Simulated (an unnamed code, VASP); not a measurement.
# Cross-check of SnS between VASP and the unnamed code

Aim: how closely do two programs agree when they are given the same cell, functional and k mesh? Of the first pair: The structure shown is the start of the unnamed-code relaxation below; VASP solves that cell, so the two are compared at the walk's first step.

Main program and level: unnamed code; plane waves, with VASP 6.6.1 beside it; PBEsol with D3(BJ).

### Step 1. The starting structure

Symmetry: Pnma, No. 62, orthorhombic system. The conventional cell has a = 10.765 Å, b = 3.913 Å, c = 4.040 Å, α = 90.00°, β = 90.00°, γ = 90.00°. Nearest to S lie 5 Sn at 2.58 to 3.01 Å. Nearest to Sn lie 5 S at 2.58 to 3.01 Å. Farther neighbours and most contacts between anions are not listed.

### Step 2. The unnamed code: relaxation, PBEsol with D3(BJ)

The unnamed code runs on its PAW soft_1 files.

The two programs are compared at the cell with which this relaxation starts, whose forces are those of its first step.

input.yaml reads:

```yaml
crystal:
  lattice:
    - [10.765055955, 0.0, 0.0]
    - [0.0, 3.9130849663, 0.0]
    - [0.0, 0.0, 4.0396400373]
  atoms:
    - { symbol: S, position: [0.8559262641, 0.25, 0.4768110684] }
    - { symbol: S, position: [0.6440737359, 0.75, 0.9768110684] }
    - { symbol: S, position: [0.3559262641, 0.25, 0.0231889316] }
    - { symbol: S, position: [0.1440737359, 0.75, 0.5231889316] }
    - { symbol: Sn, position: [0.1169481533, 0.25, 0.0853248633] }
    - { symbol: Sn, position: [0.3830518467, 0.75, 0.5853248633] }
    - { symbol: Sn, position: [0.6169481533, 0.25, 0.4146751367] }
    - { symbol: Sn, position: [0.8830518467, 0.75, 0.9146751367] }
kpoints:
  mp_grid: { grid: [4, 8, 8] }
hamiltonian:
  xc: pbesol
  dispersion: d3bj
  pseudopotentials: { kind: paw, paw: { folder: soft_1 }, xc_functional: pbe }
scf:
  occupations: { method: gaussian, width: 0.02 }
output:
  forces: true
  stress: true
  eigenvalues: true
relax:
  adjacent_minimum: "off"
  f_tol: 0.001
  max_steps: 60
  cell: { stress_tol: 0.01, fix: [volume] }
```

On the command line:

```
dft run input.yaml --threads 4 --pin off --max-ram 16384MiB --backend cpu --events-out ev --progress --plain --runs-dir out
```

Numbers of over 12 decimals in the logs are rounded to 6 here.

Log:

```text
Engine: dft, x86_64-unknown-linux-gnu
Pseudopotentials: kind: paw
Pseudopotential: S, paw, valence charge 6, recommended cutoff 420 eV (normal), soft_1/S.paw
Pseudopotential: Sn, paw, valence charge 14, recommended cutoff 420 eV (normal), soft_1/Sn.paw
Functional definition: PBEsol
  exchange = pbesol_x
  correlation = pbesol_c
Crystal: 8 atoms, lattice volume = 170.168 Å³
Basis set: ecut = 420 eV, 3319 PW (Γ), exchange–correlation on 144×54×60 points (8 copies of the dense FFT grid, shifted against one another)
Bands: 48, of which v1, the nominal top of the filled ones, is band 40 counted from 1 (39 counted from 0)
Symmetry: 8 space group operations
Space group: Pnma (ITA 62), of the structure as read, at distance tolerance 5.5e-5 Å
k-points: 75 of 256
Non-local potential: S, projectors of the file, l = 0: 2, l = 1: 2, l = 2: 1
Non-local potential: Sn, projectors of the file, l = 0: 2, l = 1: 2, l = 2: 2, l = 3: 1
PAW form: soft (Blöchl's): semilocal exchange-correlation on the pseudo side does not see the compensation charge
PAW frozen core: S, regenerated for the run's functional, and the local potential with it (the file was generated under x = pbe(κ = 0.804, μ = 0.219515), c = pbe(β = 0.066725))
PAW frozen core: Sn, regenerated for the run's functional, and the local potential with it (the file was generated under x = pbe(κ = 0.804, μ = 0.219515), c = pbe(β = 0.066725))
PAW one-centre angular grid: S, 110 points (default); XC on 64 Gauss nodes
PAW one-centre angular grid: Sn, 590 points (default); XC on 64 Gauss nodes
Initial density: superposition of atomic densities (chi_scale 0.1, normalization cell, long waves kept (reshape's long-wave potential 0.01 eV rms))
Initial wavefunctions: pseudopotential atomic-orbital guess
Functional: x = pbesol(κ = 0.804, μ = 0.123457), c = pbesol(β = 0.046)
SCF iter   1: F=—  HF=-27345.661416 eV  |F-HF|=—  |Δ(HF+E_count)|=         —  Δρ=2.23e-2  dr2=9.93e-1  ethr=3.10e-3  ⟨swp⟩=8.0  Hψ=15506  notcnv=0
preconditioner: auto → Resta (q_TF=auto, 2.406 Å⁻¹)  ε∞=3.4  [insulator: Δε(μ)=0.308 eV  Ē_g=16.565 eV  σ=0.020 eV  W_gap=1.00  n_scr=48 (ndim 8)  ℏωp=25.5 eV  f_vac=0.000  D(μ)=0.00/eV (n_scr^D=0)  ε∞_Penn≈3.4]
SCF iter   2: F=—  HF=-27345.454629 eV  |F-HF|=—  |Δ(HF+E_count)|=   2.07e-1  Δρ=1.16e-2  dr2=2.11e-1  ethr=1.24e-3  ⟨swp⟩=3.5  Hψ=7681  notcnv=0  defer=207
SCF iter   3: F=—  HF=-27345.421290 eV  |F-HF|=—  |Δ(HF+E_count)|=   3.33e-2  Δρ=2.66e-3  dr2=1.06e-2  ethr=2.64e-4  ⟨swp⟩=3.2  Hψ=6499  notcnv=0  defer=207
SCF iter   4: F=—  HF=-27345.421297 eV  |F-HF|=—  |Δ(HF+E_count)|=   6.57e-6  Δρ=4.63e-4  dr2=3.70e-4  ethr=1.32e-5  ⟨swp⟩=3.0  Hψ=6788  notcnv=0  defer=207
SCF iter   5: F=—  HF=-27345.421366 eV  |F-HF|=—  |Δ(HF+E_count)|=   6.92e-5  Δρ=1.62e-4  dr2=4.78e-5  ethr=4.63e-7  ⟨swp⟩=2.0  Hψ=6393  notcnv=0  defer=207
SCF iter   6: F=—  HF=-27345.421335 eV  |F-HF|=—  |Δ(HF+E_count)|=   3.11e-5  Δρ=4.83e-5  dr2=4.10e-6  ethr=5.98e-8  ⟨swp⟩=3.0  Hψ=6560  notcnv=0  defer=207
SCF iter   7: F=—  HF=-27345.421336 eV  |F-HF|=—  |Δ(HF+E_count)|=   8.23e-7  Δρ=7.21e-6  dr2=1.04e-7  ethr=5.13e-9  ⟨swp⟩=2.0  Hψ=4890  notcnv=0  defer=207
SCF iter   8: F=-27345.421336 eV  HF=-27345.421336 eV  |F-HF|=8.56e-9  |Δ(HF+E_count)|=   3.98e-8  Δρ=3.04e-6  dr2=1.88e-8  ethr=1.25e-10  ⟨swp⟩=12.2  Hψ=15857  notcnv=0
SCF 1 converged in 8 iterations: F = -27345.421336 eV  dr2 = 1.88e-8
  greatest PAW one-centre occupation: 0.993 electrons in one spin orbital (limit 2), on the Sn atom at site 6 (counted from 0), in its partial waves of l = 2
relax step   1: F+E_penalty+E_count = -27345.42133578 eV  Δ(F+E_penalty+E_count) = +0.000e0 eV  max|allowed force component| = 9.757e-2 eV/Å  Δτ_max = 0.0000 Å  P = +2.654 GPa  Ω = 170.168 Å³  fix = [volume]  reactions: volume +2.654 GPa  (8 SCF iters, dr2 threshold 1.00e-7 eV, accepted)
[...]
relax step   7: F+E_penalty+E_count = -27345.42588091 eV  Δ(F+E_penalty+E_count) = -1.073e-4 eV  max|allowed force component| = 9.276e-4 eV/Å  Δτ_max = 0.0030 Å  P = +2.239 GPa  Ω = 170.168 Å³  energy of the carried Pulay correction = +1.364e-17 eV  fix = [volume]  reactions: volume +2.239 GPa  (4 SCF iters, dr2 threshold 1.21e-8 eV, accepted)
[...]
relax step   8: F+E_penalty+E_count = -27345.42589042 eV  Δ(F+E_penalty+E_count) = -9.508e-6 eV  max|allowed force component| = 9.298e-4 eV/Å  Δτ_max = 0.0000 Å  P = +2.239 GPa  Ω = 170.168 Å³  fix = [volume]  reactions: volume +2.239 GPa  stress off target by 8.61e-3 GPa on what of the cell is left free  SCF on the basis re-selected at this cell (its energy is not comparable with the rows above)  (7 SCF iters)
basis re-selected at this cell: Δ(F+E_penalty+E_count) = -9.508e-6 eV, ΔP = -0.000 GPa vs the last step (what re-selecting the basis moved, of the pressure what is left beyond the Pulay correction that the steps carried, after the strain that the cell walked since its last selection, with what the two solves' SCF thresholds leave and, on support functions, any second-order correction that the steps lacked; it is no measure of the basis error at this ecutwfc). The dense FFT grid was sized anew with the basis: this SCF ran on 72×27×27 points, the steps before it on 72×27×30, so part of this shift can come from that change (see relax.cell in the input reference). [rest of the remark cut]
SCF converged after 7 iterations
Free energy (F): -27345.425890 eV
Harris-Foulkes:  -27345.425890 eV  (|F-HF|=1.46e-11)
Internal energy: -27345.425890 eV  (E = F + TS)
E sigma→0 (E₀):  -27345.425890 eV
Fermi energy:    10.465775 eV
--- Per-component energies (eV) ---
  E_band       = -274.573856
  E_kinetic    = 1097.379376
  E_local      = -4494.720055  (includes V_loc(G=0)·N_el)
  E_nonlocal   = 728.878759
  E_hartree    = 2188.839855
  E_xc         = -855.697916
  E_vxc        = -657.775003  (∫ρ·V_xc dr)
  E_paw        = -19548.656721  (= ΣΔE_a)
  E_vpaw       = -1326.017834  (= ΣTr[D̂ρ^β])
  E_aug_tail   = 0.001162  (compensation charges beyond the density's cutoff)
  E_ewald      = -6460.042531
  E_disp       = -2.794974  (pairwise vdW)
  E_core_change = 1.387156  (= ΣΔE_core)
  E_smearing   = -0.000000  (= −TS)
  E_closure    = -0.000000  (closes the sum)
  Σ components = -27345.425890   (vs F -27345.425890, Δ=0.00e0)
--- Forces (eV/Å), atoms counted from 1 ---
  atom   1  S      0.00010992     0.00000000     0.00092975
  atom   2  S     -0.00010992     0.00000000     0.00092975
  atom   3  S      0.00010992     0.00000000    -0.00092975
  atom   4  S     -0.00010992     0.00000000    -0.00092975
  atom   5  Sn    -0.00051124     0.00000000     0.00040611
  atom   6  Sn     0.00051124     0.00000000     0.00040611
  atom   7  Sn    -0.00051124     0.00000000    -0.00040611
  atom   8  Sn     0.00051124     0.00000000    -0.00040611
  max |Σ_I F_I| component: 0.00e0 eV/Å
--- Stress (GPa, compression-positive) ---
        2.247235       0.000000       0.000000
        0.000000       2.230119       0.000000
        0.000000       0.000000       2.238820
  P = ⅓ Tr σ = 2.2387 GPa (22.387 kbar)
--- Band table (eV; the first three rows and the last of 75) ---
  k-point 0: bands = [... 36 lower, 7.8988, 8.7016, 9.2203, 9.2732, 10.5505, 13.1655, 13.2902, 13.6063, ... 4 higher]
  k-point 1: bands = [... 36 lower, 7.9639, 9.0802, 9.1244, 9.3140, 10.6033, 12.7763, 13.3003, 13.4205, ... 4 higher]
  k-point 2: bands = [... 36 lower, 8.7173, 9.1121, 9.2822, 9.8608, 11.0412, 11.5794, 12.2154, 12.7376, ... 4 higher]
  k-point 74: bands = [... 36 lower, 8.1483, 8.1483, 8.1483, 8.1483, 12.5270, 12.5270, 12.5270, 12.5270, ... 4 higher]
--- Relaxed structure (7 steps of the walk, 6 accepted, 1 SCFs on fresh bases) ---
  F+E_penalty+E_count = -27345.42589042 eV   max|allowed force component| = 9.298e-4 eV/Å   (the final SCF, on the basis selected at the relaxed cell)
  cell:  # Å, volume = 170.1681 Å³
    - [10.771496, 0.0, 0.0]
    - [0.0, 3.925931, 0.0]
    - [0.0, 0.0, 4.024015]
  atoms:
    - { symbol: S, position: [0.856629, 0.250000, 0.478200] }
    - { symbol: S, position: [0.643371, 0.75, 0.978200] }
    - { symbol: S, position: [0.356629, 0.250000, 0.021800] }
    - { symbol: S, position: [0.143371, 0.75, 0.521800] }
    - { symbol: Sn, position: [0.116812, 0.250000, 0.076461] }
    - { symbol: Sn, position: [0.383188, 0.75, 0.576461] }
    - { symbol: Sn, position: [0.616812, 0.250000, 0.423539] }
    - { symbol: Sn, position: [0.883188, 0.75, 0.923539] }
```

The job ended after 23 s (4 threads of AMD EPYC 9R45 (Zen 5), shared host; peak memory 0.85 GiB).

### Step 3. VASP: single point, PBEsol with D3(BJ), start cell, pair 1

The same cell, functional, mesh and smearing now go to VASP, with its own data sets.

Lines of VASP's logs that name or quote its potential files are left out.

INCAR reads:

```
SYSTEM = SnS
PREC = Accurate
ENCUT = 400
EDIFF = 1E-06
NELM = 120
ISMEAR = 0
SIGMA = 0.02
LREAL = .FALSE.
ALGO = Normal
GGA = PS
IVDW = 12
NBANDS = 49
LORBIT = 11
LWAVE = .FALSE.
LCHARG = .FALSE.
ISIF = 2
LASPH = .TRUE.
GGA_COMPAT = .FALSE.
EFERMI = MIDGAP
KPAR = 2
```

POSCAR reads:

```
SnS
1.0
   10.7650560000      0.0000000000      0.0000000000
    0.0000000000      3.9130850000      0.0000000000
    0.0000000000      0.0000000000      4.0396400000
S Sn
4 4
Direct
    0.8559262488      0.2499999361      0.4768110525
    0.6440737512      0.7500000639      0.9768110525
    0.3559262488      0.2499999361      0.0231889475
    0.1440737512      0.7500000639      0.5231889475
    0.1169481143      0.2499999361      0.0853249299
    0.3830518857      0.7500000639      0.5853249299
    0.6169481143      0.2499999361      0.4146750701
    0.8830518857      0.7500000639      0.9146750701
```

KPOINTS reads:

```
Automatic mesh
0
Gamma
4 8 8
0 0 0
```

Potentials, in the order of the species: S and Sn_d (PBE family, release 64).

On the command line:

```
mpirun -np 2 vasp_std
```

Log:

```text
[banner, memory and clock lines left out]
running    2 mpi-ranks, on    1 nodes
 distrk:  each k-point on    1 cores,    2 groups
 distr:  one band on    1 cores,    1 groups

 POSCAR found type information on POSCAR S Sn
 POSCAR found :  2 types and       8 ions
|                                                                             |
|               ----> ADVICE to this user running VASP <----                  |
|                                                                             |
|     You enforced a specific xc type in the INCAR file but a different       |
|     [... a line on the potential file left out ...]
|     I HOPE YOU KNOW WHAT YOU ARE DOING!                                     |
|                                                                             |

 LDA part: xc-table for (Slater+PW92), standard interpolation
 POSCAR, INCAR and KPOINTS ok, starting setup
 FFT: planning ... GRIDC
 FFT: planning ... GRID_SOFT
 FFT: planning ... GRID
 WAVECAR not read
 entering main loop
       N       E                     dE             d eps       ncg     rms          rms(c)
DAV:   1     0.830973082863E+03    0.83097E+03   -0.32014E+04  7943   0.197E+03
DAV:   2     0.106669083168E+03   -0.72430E+03   -0.70060E+03  7382   0.572E+02
DAV:   3    -0.295392068336E+02   -0.13621E+03   -0.13017E+03  8745   0.201E+02
DAV:   4    -0.387610821185E+02   -0.92219E+01   -0.90660E+01  8801   0.537E+01
DAV:   5    -0.391007824003E+02   -0.33970E+00   -0.33881E+00  8966   0.106E+01    0.134E+01
DAV:   6    -0.381829359294E+02    0.91785E+00   -0.18399E+00 10270   0.780E+00    0.862E+00
DAV:   7    -0.381653867632E+02    0.17549E-01   -0.88226E-01 10273   0.395E+00    0.164E+00
DAV:   8    -0.381419713666E+02    0.23415E-01   -0.15513E-01 10062   0.247E+00    0.538E-01
DAV:   9    -0.381424595919E+02   -0.48823E-03   -0.13635E-02  8800   0.630E-01    0.133E-01
DAV:  10    -0.381424825744E+02   -0.22982E-04   -0.90738E-04 10033   0.169E-01    0.639E-02
DAV:  11    -0.381425010621E+02   -0.18488E-04   -0.14326E-04 10171   0.657E-02    0.303E-02
DAV:  12    -0.381425012566E+02   -0.19444E-06   -0.22872E-05  9571   0.261E-02    0.632E-03
DAV:  13    -0.381425016241E+02   -0.36753E-06   -0.17446E-06  6104   0.830E-03
   1 F= -.40936558E+02 E0= -.40936558E+02  d E =-.212660E-15
```

From OUTCAR (step 3):

```text
ion  position               nearest neighbor table
   1  0.856  0.250  0.477-   7 2.58   8 2.65   8 2.65   8 3.01   8 3.01   5 3.22
   2  0.644  0.750  0.977-   8 2.58   7 2.65   7 2.65   7 3.01   7 3.01   6 3.22
   3  0.356  0.250  0.023-   5 2.58   6 2.65   6 2.65   6 3.01   6 3.01   7 3.22
   4  0.144  0.750  0.523-   6 2.58   5 2.65   5 2.65   5 3.01   5 3.01   8 3.22
   5  0.117  0.250  0.085-   3 2.58   4 2.65   4 2.65   4 3.01   4 3.01   1 3.22   8 3.26   8 3.26

  LATTYP: Found a simple orthorhombic cell.
 ALAT       =     3.9130850000
 B/A-ratio  =     1.0323414902
 C/A-ratio  =     2.7510406751

 Subroutine GETGRP returns: Found  8 space group operations
 (whereof  2 operations were pure point group operations)

The static configuration has the point symmetry S_2 .
 The point group associated with its full space group is D_2h.

 Found     75 irreducible k-points:

   k-points           NKPTS =     75   k-points in BZ     NKDIM =     75   number of bands    NBANDS=     49

   dimension x,y,z NGX =    70 NGY =   28 NGZ =   28
   dimension x,y,z NGXF=   140 NGYF=   56 NGZF=   56

   ENCUT  =  400.0 eV  29.40 Ry    5.42 a.u.  17.56  6.38  6.59*2*pi/ulx,y,z

   NELECT =      80.0000    total number of electrons

 k-points in reciprocal lattice and weights: Automatic mesh
   0.00000000  0.00000000  0.00000000       0.004
   0.25000000  0.00000000  0.00000000       0.008
   0.50000000  0.00000000  0.00000000       0.004
   0.00000000  0.12500000  0.00000000       0.008
   0.25000000  0.12500000  0.00000000       0.016
   0.50000000  0.12500000  0.00000000       0.008
   0.00000000  0.25000000  0.00000000       0.008
   0.25000000  0.25000000  0.00000000       0.016
   0.50000000  0.25000000  0.00000000       0.008
[...]
0.25000000  0.50000000  0.50000000       0.008
   0.50000000  0.50000000  0.50000000       0.004

 average (electrostatic) potential at core
       1 -83.9196       2 -83.9196       3 -83.9196       4 -83.9196       5 -98.9190
       6 -98.9190       7 -98.9190       8 -98.9190

 E-fermi :   8.0985

 k-point     1 :       0.0000    0.0000    0.0000
  band No.  band energies     occupation
    ...
     36       5.3238      2.00000
     37       5.5060      2.00000
     38       6.3692      2.00000
     39       6.8385      2.00000
     40       6.9179      2.00000
     41       8.2027      0.00000
     42      10.7166      0.00000
     43      10.8303      0.00000
     44      11.1628      0.00000
     45      11.3907      0.00000
    ...

 k-point     2 :       0.2500    0.0000    0.0000
  band No.  band energies     occupation
    ...
     36       5.2153      2.00000
     37       5.4208      2.00000
     38       5.5583      2.00000
     39       6.8677      2.00000
     40       6.9253      2.00000
     41       9.1834      0.00000
     42      10.4976      0.00000
     43      10.5849      0.00000
     44      11.3261      0.00000
     45      11.6377      0.00000
    ...

 k-point     3 :       0.5000    0.0000    0.0000
  band No.  band energies     occupation
    ...
     36       4.9909      2.00000
     37       5.1925      2.00000
     38       5.1925      2.00000
     39       6.9143      2.00000
     40       6.9143      2.00000
     41      10.3639      0.00000
     42      10.3639      0.00000
     43      10.6775      0.00000
     44      10.6775      0.00000
     45      11.9144      0.00000
    ...

 Edisp (eV)   -2.79406

  Total       2.82635     2.83168     2.81375     0.00000     0.00000     0.00000
  in kB      26.61079    26.66105    26.49223     0.00000     0.00000     0.00000
  external pressure =       26.59 kB  Pullay stress =        0.00 kB

  energy-cutoff  :      400.00
  volume of cell :      170.17
      direct lattice vectors                 reciprocal lattice vectors
    10.765056000  0.000000000  0.000000000     0.092893154  0.000000000  0.000000000
     0.000000000  3.913085000  0.000000000     0.000000000  0.255552844  0.000000000
     0.000000000  0.000000000  4.039640000     0.000000000  0.000000000  0.247546811

 POSITION                                       TOTAL-FORCE (eV/Angst)
 -----------------------------------------------------------------------------------
      9.21409      0.97827      1.92615         0.070002      0.000000     -0.048689
      6.93349      2.93481      3.94597        -0.070002      0.000000     -0.048689
      3.83157      0.97827      0.09367         0.070002      0.000000      0.048689
      1.55096      2.93481      2.11349        -0.070002     -0.000000      0.048689
      1.25895      0.97827      0.34468        -0.104187      0.000000     -0.059118
      4.12358      2.93481      2.36450         0.104187     -0.000000     -0.059118
      6.64148      0.97827      1.67514        -0.104187      0.000000      0.059118
      9.50610      2.93481      3.69496         0.104187     -0.000000      0.059118
 -----------------------------------------------------------------------------------
    total drift:                               -0.000433      0.001003     -0.000000

  FREE ENERGIE OF THE ION-ELECTRON SYSTEM (eV)
  ---------------------------------------------------
  free  energy   TOTEN  =       -40.9365580519 eV

  energy  without entropy=      -40.9365580519  energy(sigma->0) =      -40.93655805

 total charge
# of ion       s       p       d       tot
------------------------------------------
    1        1.351   2.336   0.000   3.687
    2        1.351   2.336   0.000   3.687
    3        1.351   2.336   0.000   3.687
    4        1.351   2.336   0.000   3.687
    5        1.333   0.801  10.034  12.168
    6        1.333   0.801  10.034  12.168
    7        1.333   0.801  10.034  12.168
    8        1.333   0.801  10.034  12.168
--------------------------------------------------
tot         10.736  12.547  40.137  63.421

[... 3 further parts left out ...]
```

The run ends at a pressure of 2.66 GPa, with forces up to 0.12 eV/Å.

### Step 4. Side by side

Known differences besides the potentials themselves: the cutoff is 420 eV in the unnamed code and 400 eV in VASP; the unnamed code makes its cores anew for this functional, VASP keeps those of its PBE data sets. Total energies have different zeros and are not compared.

Forces (eV/Å; atoms numbered as in POSCAR):

| atom | unnamed code x, y, z | VASP x, y, z |
| --- | --- | --- |
| S1 | 0.067, 0.000, -0.045 | 0.070, 0.000, -0.049 |
| S2 | -0.067, 0.000, -0.045 | -0.070, 0.000, -0.049 |
| S3 | 0.067, 0.000, 0.045 | 0.070, 0.000, 0.049 |
| S4 | -0.067, 0.000, 0.045 | -0.070, 0.000, 0.049 |
| Sn5 | -0.098, 0.000, -0.054 | -0.104, 0.000, -0.059 |
| Sn6 | 0.098, 0.000, -0.054 | 0.104, 0.000, -0.059 |
| Sn7 | -0.098, 0.000, 0.054 | -0.104, 0.000, 0.059 |
| Sn8 | 0.098, 0.000, 0.054 | 0.104, 0.000, 0.059 |

The forces differ by 4.1 meV/Å r.m.s., which is 6.8 % of the r.m.s. force of 0.060 eV/Å (both taken over all components).

### Step 5. The unnamed code: relaxation, PBEsol with D3(BJ)

This run makes the geometry at which the two programs are then compared.

The structure compared here is the end of the unnamed-code relaxation.

This is the run of step 2 again, met here at its other cell.

[end of part 1 of 2]

[Lines on the potential files, build, host, timing and source positions are cut from VASP's logs without a mark.]

[Logs are printed without paths, hosts, clocks, repeated set-up lines and the standing remarks that a program may print on its own settings, such as how far it seeks lower states.]

[Hosts, paths, dates, database ids (printed as entryN), source tags and the programs' standing remarks are cut or masked in the printed files.]

[VASP runs that did not converge can be left out without a line of their own.]
